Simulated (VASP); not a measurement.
# HgPd (P4/mmm) in VASP: further runs, part 2 of 2

VASP 6.6.1. The steps go on from the part before.

## Step 3: Relaxation of shape and atoms at fixed volume, PBEsol (17.46 Å³/atom)

This run uses another cell than the first one, of 17.46 Å³/atom.

Input file INCAR:

```
ALGO = Fast ; EDIFF = 1E-6
EDIFFG = -0.01 ; ENCUT = 600
GGA = PS ; IBRION = 2
ISIF = 4 ; ISMEAR = 0
LASPH = T ; LCHARG = F
LREAL = F ; LWAVE = F
NELM = 60 ; NSW = 50
PREC = Accurate ; SIGMA = 0.1
```

Input file KPOINTS:

```
k-points
0
Gamma
  14 14 12
```

Input file POSCAR:

```
HgPd
1.0
    3.0392642818      0.0000000000      0.0000000000
    0.0000000000      3.0392642818      0.0000000000
    0.0000000000      0.0000000000      3.7794152859
Hg Pd
1 1
Direct
    0.0000000000      0.0000000000      0.0000000000
    0.5000000000      0.5000000000      0.5000000000
```

Potentials or basis: VASP PAW PBE potentials, release 64 (Hg, Pd).

Run with:

```console
cat potpaw_PBE.64/Hg/POTCAR potpaw_PBE.64/Pd/POTCAR > POTCAR
mpirun -np 1 vasp_std > vasp.out
```

It took 2.8 min on 1 thread of Oxide Virtual Turin-like, shared host; peak memory 0.27 GiB.

Results (log left out):

* Free energy: -6.9790 eV
* Pressure after relaxing: -3.1 GPa
* Band gap on the k mesh: zero (bands 11 and 12 overlap by 3.85 eV)

Stress tensor (GPa, compression positive):
```
-3.17  0.00  0.00
 0.00 -3.17  0.00
 0.00  0.00 -3.06
```

Final structure:
```
Hg Pd
1.0
     3.03926    0.00000    0.00000
     0.00000    3.03926    0.00000
     0.00000    0.00000    3.77942
Hg Pd
1 1
Direct
  0.00000 0.00000 0.00000
  0.50000 0.50000 0.50000
```

Levels at points of the mesh, in eV from the Fermi level:
```
           k point  band 9  band 10  band 11  band 12  band 13  band 14
(0.00, 0.00, 0.00)   -1.46    -1.46    -1.30     2.40     7.87     8.25
(0.50, 0.00, 0.00)   -3.31    -2.32    -1.86     0.27     9.47     9.77
(0.50, 0.50, 0.00)   -1.65    -0.76     0.04     0.04     3.06     6.26
(0.00, 0.00, 0.50)   -2.25    -2.25    -1.88    -1.44    12.66    12.66
(0.50, 0.00, 0.50)   -1.47    -1.46    -1.31    -0.78     1.81     4.29
(0.50, 0.50, 0.50)   -1.64    -0.75     1.51     5.29     5.29     6.28
```

Caveat: the relaxation stopped at its first step, so nothing moved; the PAW data sets were made with another functional, which shifts forces and pressure a little; spin-orbit coupling is left out, which moves the levels of the heavy elements.

## Step 4: Relaxation of shape and atoms at fixed volume, PBEsol (17.96 Å³/atom)

This run uses another cell than the first one, of 17.96 Å³/atom.

Input file INCAR:

```
SYSTEM = HgPd
ALGO = Fast
EDIFF = 1E-7
EDIFFG = -0.01
ENCUT = 600
GGA = PS
IBRION = 2
ISIF = 4
ISMEAR = 0
LASPH = .TRUE.
LCHARG = .FALSE.
LREAL = .FALSE.
LWAVE = .FALSE.
NELM = 60
NSW = 50
PREC = Accurate
SIGMA = 0.1
```

Input file KPOINTS:

```
k-points
0
G
  14 14 12
  0 0 0
```

Input file POSCAR:

```
HgPd
1.0
    3.0684897697      0.0000000000      0.0000000000
    0.0000000000      3.0684897697      0.0000000000
    0.0000000000      0.0000000000      3.8157580470
Hg Pd
1 1
Direct
    0.0000000000      0.0000000000      0.0000000000
    0.5000000000      0.5000000000      0.5000000000
```

Potentials or basis: VASP PAW PBE potentials, release 64 (Hg, Pd).

Run with:

```console
cat potpaw_PBE.64/Hg/POTCAR potpaw_PBE.64/Pd/POTCAR > POTCAR
mpirun -np 1 vasp_std > vasp.out
```

OUTCAR:

```text
SYSTEM = HgPd
   EDIFF = 1E-7
   EDIFFG = -0.01
   ENCUT = 600
   GGA = PS
   IBRION = 2
   ISIF = 4
   ISMEAR = 0
   LASPH = .TRUE.
   LREAL = .FALSE.
   NELM = 60
   NSW = 50
   PREC = Accurate

 ion  position               nearest neighbor table
   1  0.000  0.000  0.000-   2 2.89   2 2.89   2 2.89   2 2.89   2 2.89   2 2.89   2 2.89   2 2.89

   2  0.500  0.500  0.500-   1 2.89   1 2.89   1 2.89   1 2.89   1 2.89   1 2.89   1 2.89   1 2.89

  LATTYP: Found a simple tetragonal cell.
 ALAT       =     3.0684897697
 C/A-ratio  =     1.2435296623
[... 618 lines left out ...]
     12       7.9081      0.00000
     13      12.6170      0.00000
     14      13.7321      0.00000
     15      15.6150      0.00000

 [... further k-points ...]
[... 5 lines left out ...]
  --------------------------------------------------------------------------------------
  -------------------------------------------------------------------------------------
  Total       -1.4494544     -1.4494544     -1.4300754      0.0000000      0.0000000     -0.0000000
  in kB      -64.6375583    -64.6375583    -63.7733653      0.0000000      0.0000000     -0.0000000
  external PRESSURE =     -64.3494940 kB  Pullay stress =       0.0000000 kB

 VOLUME and BASIS-vectors are now :
 -----------------------------------------------------------------------------
  energy-cutoff  :      600.00
  volume of cell :       35.93
      direct lattice vectors                 reciprocal lattice vectors
     3.068489770  0.000000000  0.000000000     0.325893216  0.000000000  0.000000000
     0.000000000  3.068489770  0.000000000     0.000000000  0.325893216  0.000000000
     0.000000000  0.000000000  3.815758047     0.000000000  0.000000000  0.262071124

 POSITION                                       TOTAL-FORCE (eV/Angst)
 -----------------------------------------------------------------------------------
      0.00000      0.00000      0.00000         0.000000      0.000000      0.000000
      1.53424      1.53424      1.90788         0.000000      0.000000      0.000000
 -----------------------------------------------------------------------------------
    total drift:                                0.000000      0.000000      0.000000

  FREE ENERGIE OF THE ION-ELECTRON SYSTEM (eV)
  ---------------------------------------------------
  free  energy   TOTEN  =        -6.9488748373 eV

  energy  without entropy=       -6.9461643353  energy(sigma->0) =       -6.94751959

 reached required accuracy - stopping structural energy minimisation
```

OSZICAR:

```text
N       E                     dE             d eps       ncg     rms          rms(c)
DAV:   1     0.158541132444E+03    0.15854E+03   -0.12995E+04  7592   0.163E+03
DAV:   2    -0.434167271899E+01   -0.16288E+03   -0.15545E+03  7861   0.349E+02
DAV:   3    -0.731842072064E+01   -0.29767E+01   -0.29657E+01  9422   0.551E+01
DAV:   4    -0.732884063936E+01   -0.10420E-01   -0.10419E-01  8540   0.279E+00
DAV:   5    -0.732895739706E+01   -0.11676E-03   -0.11676E-03  9653   0.343E-01    0.814E+00
RMM:   6    -0.699468394856E+01    0.33427E+00   -0.70295E-01  7560   0.739E+00    0.645E+00
RMM:   7    -0.695754113951E+01    0.37143E-01   -0.11752E-01  7560   0.291E+00    0.281E+00
RMM:   8    -0.695054543015E+01    0.69957E-02   -0.20099E-02  7560   0.104E+00    0.999E-01
RMM:   9    -0.694887590655E+01    0.16695E-02   -0.51705E-03  7560   0.797E-01    0.973E-02
RMM:  10    -0.694887103654E+01    0.48700E-05   -0.20710E-04  7560   0.134E-01    0.250E-02
RMM:  11    -0.694887394005E+01   -0.29035E-05   -0.30710E-05  7582   0.449E-02    0.743E-03
RMM:  12    -0.694887486967E+01   -0.92962E-06   -0.64765E-06  7587   0.225E-02    0.549E-03
RMM:  13    -0.694887471515E+01    0.15452E-06   -0.24598E-06  7652   0.130E-02    0.398E-03
RMM:  14    -0.694887489083E+01   -0.17568E-06   -0.65986E-07  6439   0.737E-03    0.220E-03
RMM:  15    -0.694887483730E+01    0.53536E-07   -0.21026E-07  5100   0.377E-03
   1 F= -.69488748E+01 E0= -.69475196E+01  d E =-.694887E+01
```

CONTCAR:

```text
HgPd
   1.00000000000000
     3.0684897697000002    0.0000000000000000    0.0000000000000000
     0.0000000000000000    3.0684897697000002    0.0000000000000000
     0.0000000000000000    0.0000000000000000    3.8157580470000001
  Hg              Pd
     1     1
Direct
     0.0000000000000000    0.0000000000000000    0.0000000000000000
     0.5000000000000000    0.5000000000000000    0.5000000000000000

  0.00000000E+00  0.00000000E+00  0.00000000E+00
  0.00000000E+00  0.00000000E+00  0.00000000E+00
```

Run time: 4 min. Hardware: 1 thread of Oxide Virtual Turin-like, shared host; peak memory 0.29 GiB.

Results:

```yaml
Free_energy: -6.9489 eV
Pressure_after_relaxing: -6.4 GPa
Band_gap_on_the_k_mesh: zero (bands 11 and 12 overlap by 3.65 eV)
```

Stress tensor (GPa, compression positive):
```
-6.46  0.00  0.00
 0.00 -6.46  0.00
 0.00  0.00 -6.38
```

Final structure:
```
Hg Pd
1.0
     3.06849    0.00000    0.00000
     0.00000    3.06849    0.00000
     0.00000    0.00000    3.81576
Hg Pd
1 1
Direct
  0.00000 0.00000 0.00000
  0.50000 0.50000 0.50000
```

Caveat: the relaxation stopped at its first step, so nothing moved; the PAW data sets were made with another functional, which shifts forces and pressure a little; spin-orbit coupling is left out, which moves the levels of the heavy elements.

## Step 5: Relaxation of shape and atoms at fixed volume, PBEsol (18.64 Å³/atom)

This run uses another cell than the first one, of 18.64 Å³/atom.

Input file INCAR:

```
SYSTEM = HgPd
  PREC = Accurate
  ENCUT = 600
  EDIFF = 1E-6
  ISMEAR = 0
  SIGMA = 0.1
  LREAL = .False.
  LASPH = .True.
  NELM = 80
  ALGO = Fast
  ISIF = 4
  LWAVE = .False.
  LCHARG = .False.
  GGA = PS
  IBRION = 2
  NSW = 50
  EDIFFG = -0.01
```

Input file KPOINTS:

```
Automatic mesh
0
Gamma
  14 14 12
  0 0 0
```

Input file POSCAR:

```
HgPd
1.0
    3.1066115530      0.0000000000      0.0000000000
    0.0000000000      3.1066115530      0.0000000000
    0.0000000000      0.0000000000      3.8631636153
Hg Pd
1 1
Direct
    0.0000000000      0.0000000000      0.0000000000
    0.5000000000      0.5000000000      0.5000000000
```

Run with:

```console
cat potpaw_PBE.64/Hg/POTCAR potpaw_PBE.64/Pd/POTCAR > POTCAR
mpirun -np 1 vasp_std > vasp.out
```

Wall time 2.6 min (1 thread of Oxide Virtual Turin-like, shared host); peak memory 0.29 GiB.

Results (log left out):

- Free energy: -6.8793 eV
- Pressure after relaxing: -10.0 GPa
- Band gap on the k mesh: zero (bands 11 and 12 overlap by 3.39 eV)

Final structure:
```xyz
2
Lattice="3.1066 0.0000 0.0000 0.0000 3.1066 0.0000 0.0000 0.0000 3.8632" Properties=species:S:1:pos:R:3 pbc="T T T"
Hg    0.0000    0.0000    0.0000
Pd    1.5533    1.5533    1.9316
```

Levels at points of the mesh, in eV from the Fermi level:
```tsv
k point	band 9	band 10	band 11	band 12	band 13	band 14
(0.00, 0.00, 0.00)	-1.39	-1.39	-1.21	2.44	7.25	8.03
(0.50, 0.00, 0.00)	-2.99	-2.10	-1.70	0.24	9.03	9.28
(0.50, 0.50, 0.00)	-1.60	-0.72	0.21	0.21	2.65	5.82
(0.00, 0.00, 0.50)	-2.05	-2.05	-1.71	-1.33	12.09	12.09
(0.50, 0.00, 0.50)	-1.38	-1.23	-1.21	-0.56	1.53	3.94
(0.50, 0.50, 0.50)	-1.50	-0.72	1.22	5.06	5.06	6.03
```

Caveat: the relaxation stopped at its first step, so nothing moved; the PAW data sets were made with another functional, which shifts forces and pressure a little; spin-orbit coupling is left out, which moves the levels of the heavy elements.

## Step 6: The runs side by side

```csv
task,cell,gap on the mesh (eV),pressure (GPa)
relaxation of cell and atoms,"relaxed from a = 3.026, b = 3.026, c = 3.702 Å, 2 atoms",none,0.0
relaxation of shape and atoms at fixed volume,"relaxed from a = 3.039, b = 3.039, c = 3.779 Å, 2 atoms",none,-3.1
relaxation of shape and atoms at fixed volume,"relaxed from a = 3.068, b = 3.068, c = 3.816 Å, 2 atoms",none,-6.4
relaxation of shape and atoms at fixed volume,"relaxed from a = 3.107, b = 3.107, c = 3.863 Å, 2 atoms",none,-10.0
```

Alike in all rows: level PBEsol; potentials or basis VASP PAW PBE potentials, release 64 (Hg, Pd); no spin polarisation; k mesh 14 × 14 × 12; cutoff (eV) 600; smearing gaussian 0.1 eV.

Caveats: the PAW data sets were made with another functional, which shifts forces and pressure a little; spin-orbit coupling is left out, which moves the levels of the heavy elements; the relaxation stopped at its first step, so nothing moved (at least some runs).

Absolute energies hang on the potentials; compare differences alone.
